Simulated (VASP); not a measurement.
# Ta3Sb (Pm-3n) in VASP: a series of runs, part 2 of 2

VASP 6.6.1.

## (4) Single point, PBEsol

This run uses another cell than the first one, of 17.98 Å³/atom.

The input, INCAR:

```
SYSTEM = Ta3Sb
PREC = Accurate
ENCUT = 520
EDIFF = 1E-7
ISMEAR = 0
SIGMA = 0.1
LREAL = .FALSE.
LASPH = .TRUE.
NELM = 60
ALGO = Fast
ISIF = 2
LWAVE = .FALSE.
LCHARG = .TRUE.
GGA = PS
LELF = .TRUE.
LVHAR = .TRUE.
NBANDS = 48
```

The input, KPOINTS:

```
regular mesh
0
G
  8 8 8
  0 0 0
```

The input, POSCAR:

```
Ta3Sb
1.0
    5.2391838088      0.0000000000      0.0000000000
    0.0000000000      5.2391838088      0.0000000000
    0.0000000000      0.0000000000      5.2391838088
Ta Sb
6 2
Direct
    0.2500000000      0.0000000000      0.5000000000
    0.5000000000      0.7500000000      0.0000000000
    0.7500000000      0.0000000000      0.5000000000
    0.5000000000      0.2500000000      0.0000000000
    0.0000000000      0.5000000000      0.7500000000
    0.0000000000      0.5000000000      0.2500000000
    0.0000000000      0.0000000000      0.0000000000
    0.5000000000      0.5000000000      0.5000000000
```

Potentials or basis: VASP PAW PBE potentials, release 64 (Ta_pv, Sb).

Command:

```console
> cat potpaw_PBE.64/Ta_pv/POTCAR potpaw_PBE.64/Sb/POTCAR > POTCAR
> mpirun -np 1 vasp_std > vasp.out
```

OUTCAR:

```text
SYSTEM = Ta3Sb
   PREC = Accurate
   ENCUT = 520
   EDIFF = 1E-7
   ISMEAR = 0
   LREAL = .FALSE.
   LASPH = .TRUE.
   NELM = 60
   ISIF = 2
   GGA = PS

 ion  position               nearest neighbor table
   1  0.250  0.000  0.500-   3 2.62   3 2.62   8 2.93   7 2.93   8 2.93   7 2.93   4 3.21   2 3.21
                             4 3.21   5 3.21   5 3.21   6 3.21   6 3.21   2 3.21
   2  0.500  0.750  0.000-   4 2.62   4 2.62   8 2.93   8 2.93   7 2.93   7 2.93   1 3.21   1 3.21
                             3 3.21   5 3.21   6 3.21   5 3.21   6 3.21   3 3.21
   3  0.750  0.000  0.500-   1 2.62   1 2.62   8 2.93   7 2.93   8 2.93   7 2.93   4 3.21   2 3.21
                             4 3.21   5 3.21   5 3.21   6 3.21   6 3.21   2 3.21
[... 1451 lines left out ...]
  external PRESSURE =       4.2080989 kB  Pullay stress =       0.0000000 kB

 VOLUME and BASIS-vectors are now :
 -----------------------------------------------------------------------------
  energy-cutoff  :      520.00
  volume of cell :      143.81
      direct lattice vectors                 reciprocal lattice vectors
     5.239183809  0.000000000  0.000000000     0.190869425  0.000000000  0.000000000
     0.000000000  5.239183809  0.000000000     0.000000000  0.190869425  0.000000000
     0.000000000  0.000000000  5.239183809     0.000000000  0.000000000  0.190869425

 POSITION                                       TOTAL-FORCE (eV/Angst)
 -----------------------------------------------------------------------------------
      1.30980      0.00000      2.61959        -0.000000     -0.000000     -0.000000
      2.61959      3.92939      0.00000         0.000000      0.000000     -0.000000
      3.92939      0.00000      2.61959         0.000000      0.000000      0.000000
      2.61959      1.30980      0.00000         0.000000     -0.000000      0.000000
      0.00000      2.61959      3.92939         0.000000      0.000000      0.000000
      0.00000      2.61959      1.30980        -0.000000      0.000000     -0.000000
      0.00000      0.00000      0.00000        -0.000000     -0.000000      0.000000
      2.61959      2.61959      2.61959        -0.000000     -0.000000      0.000000
 -----------------------------------------------------------------------------------
    total drift:                               -0.000000     -0.000000      0.000000

  FREE ENERGIE OF THE ION-ELECTRON SYSTEM (eV)
  ---------------------------------------------------
  free  energy   TOTEN  =       -85.6036782349 eV

  energy  without entropy=      -85.5862353044  energy(sigma->0) =      -85.59495677
```

OSZICAR:

```text
N       E                     dE             d eps       ncg     rms          rms(c)
DAV:   1     0.764236110542E+03    0.76424E+03   -0.39596E+04  3360   0.157E+03
DAV:   2    -0.479883618609E+02   -0.81222E+03   -0.79109E+03  3712   0.467E+02
DAV:   3    -0.874603018497E+02   -0.39472E+02   -0.37990E+02  4192   0.901E+01
DAV:   4    -0.885735255800E+02   -0.11132E+01   -0.11014E+01  4160   0.148E+01
DAV:   5    -0.886058387913E+02   -0.32313E-01   -0.32280E-01  4360   0.240E+00    0.358E+01
RMM:   6    -0.863177846850E+02    0.22881E+01   -0.23474E+00  3448   0.749E+00    0.178E+01
RMM:   7    -0.855975644457E+02    0.72022E+00   -0.31047E+00  3809   0.778E+00    0.989E-01
RMM:   8    -0.855961513458E+02    0.14131E-02   -0.28182E-01  4128   0.233E+00    0.107E+00
RMM:   9    -0.856052935951E+02   -0.91422E-02   -0.94327E-02  4364   0.105E+00    0.776E-01
RMM:  10    -0.856032614267E+02    0.20322E-02   -0.21304E-02  3842   0.691E-01    0.245E-01
RMM:  11    -0.856036118621E+02   -0.35044E-03   -0.49490E-03  4655   0.233E-01    0.626E-02
RMM:  12    -0.856036657407E+02   -0.53879E-04   -0.81485E-04  4709   0.106E-01    0.297E-02
RMM:  13    -0.856036853234E+02   -0.19583E-04   -0.12990E-04  4364   0.500E-02    0.495E-02
RMM:  14    -0.856036766663E+02    0.86571E-05   -0.85810E-05  4066   0.456E-02    0.179E-02
RMM:  15    -0.856036786537E+02   -0.19874E-05   -0.27227E-05  4942   0.198E-02    0.116E-02
RMM:  16    -0.856036787346E+02   -0.80947E-07   -0.30786E-06  4555   0.733E-03    0.875E-03
RMM:  17    -0.856036783104E+02    0.42428E-06   -0.17714E-06  4054   0.589E-03    0.189E-03
RMM:  18    -0.856036782349E+02    0.75499E-07   -0.38522E-07  3142   0.264E-03
   1 F= -.85603678E+02 E0= -.85594957E+02  d E =-.174429E-01
```

stdout:

```text
POSCAR found type information on POSCAR TaSb
 POSCAR found :  2 types and       8 ions
 scaLAPACK will be used
 -----------------------------------------------------------------------------
|                                                                             |
|                                                                             |
|     You enforced a specific xc type in the INCAR file but a different       |
|     I HOPE YOU KNOW WHAT YOU ARE DOING!                                     |
|                                                                             |
 -----------------------------------------------------------------------------

 LDA part: xc-table for (Slater+PW92), standard interpolation
 POSCAR, INCAR and KPOINTS ok, starting setup
 FFT: planning ... GRIDC
 FFT: planning ... GRID_SOFT
 FFT: planning ... GRID
 WAVECAR not read
 entering main loop
```

It took 3.1 min on 1 thread of AMD EPYC 9R45 (Zen 5), shared host; peak memory 0.32 GiB.

Results:

```
Free energy            : -85.6037 eV
Pressure               : 0.4 GPa
Band gap on the k mesh : zero (bands 38 and 39 overlap by 0.56 eV)
```

Caveat: the PAW data sets were made with another functional, which shifts forces and pressure a little; spin-orbit coupling is left out, which moves the levels of the heavy elements.

## (5) Single point, PBEsol (18.52 Å³/atom)

This run uses another cell than the first one, of 18.52 Å³/atom.

Changes to INCAR since step 4:

```diff
@@ -3,3 +3,3 @@
 ENCUT = 520
-EDIFF = 1E-7
+EDIFF = 1E-6
 ISMEAR = 0
```

The input, KPOINTS:

```
Automatic mesh
0
G
  8 8 8
  0 0 0
```

Changes to POSCAR since step 4:

```diff
@@ -2,5 +2,5 @@
 1.0
-    5.2391838088      0.0000000000      0.0000000000
-    0.0000000000      5.2391838088      0.0000000000
-    0.0000000000      0.0000000000      5.2391838088
+    5.2910602896      0.0000000000      0.0000000000
+    0.0000000000      5.2910602896      0.0000000000
+    0.0000000000      0.0000000000      5.2910602896
 Ta Sb
```

Command:

```console
> cat potpaw_PBE.64/Ta_pv/POTCAR potpaw_PBE.64/Sb/POTCAR > POTCAR
> mpirun -np 1 vasp_std > vasp.out
```

It took 2.7 min on 1 thread of AMD EPYC 9R45 (Zen 5), shared host; peak memory 0.33 GiB.

The run converged. Its results:

* Free energy: -85.5376 eV
* Pressure: -5.2 GPa
* Band gap on the k mesh: zero (bands 38 and 39 overlap by 0.58 eV)

Levels at points of the mesh, in eV from the Fermi level:
```
           k point  band 34  band 35  band 36  band 37  band 38  band 39  band 40  band 41  band 42  band 43
(0.00, 0.00, 0.00)    -1.00    -1.00    -1.00    -0.27    -0.27     0.11     2.67     2.67     2.67     2.68
(0.50, 0.00, 0.00)    -1.52    -1.21    -1.21    -1.05    -1.05     1.42     1.42     2.32     2.32     2.50
(0.50, 0.50, 0.00)    -0.31    -0.31     0.09     0.09     0.38     0.41     0.41     0.55     0.64     1.28
(0.50, 0.50, 0.50)    -0.23    -0.23    -0.23    -0.20    -0.20    -0.20    -0.20    -0.20    -0.20     2.77
```

Caveat: the cell stands under tension; the PAW data sets were made with another functional, which shifts forces and pressure a little; spin-orbit coupling is left out, which moves the levels of the heavy elements.

## (6) Summary

```tsv
cell	further INCAR settings	gap on the mesh (eV)	pressure (GPa)
a = 5.132 Å, 8 atoms	ALGO = Fast; EDIFF = 1e-06; NBANDS = 48	none	14.9
a = 5.186 Å, 8 atoms	ALGO = Fast; EDIFF = 1e-07; NBANDS = 48	none	7.1
a = 5.239 Å, 8 atoms	ALGO = Fast; EDIFF = 1e-07; NBANDS = 48	none	0.4
a = 5.291 Å, 8 atoms	ALGO = Fast; EDIFF = 1e-06; NBANDS = 48	none	-5.2
```

Alike in all rows: task single point; level PBEsol; potentials or basis VASP PAW PBE potentials, release 64 (Ta_pv, Sb); no spin polarisation; k mesh 8 × 8 × 8; cutoff (eV) 520; smearing gaussian 0.1 eV.

Caveats: the PAW data sets were made with another functional, which shifts forces and pressure a little; spin-orbit coupling is left out, which moves the levels of the heavy elements; the cell stands under pressure (at least some runs); the cell stands under tension (at least some runs).

Total energies depend on the potentials used, so only differences within one code and one set of settings carry meaning.
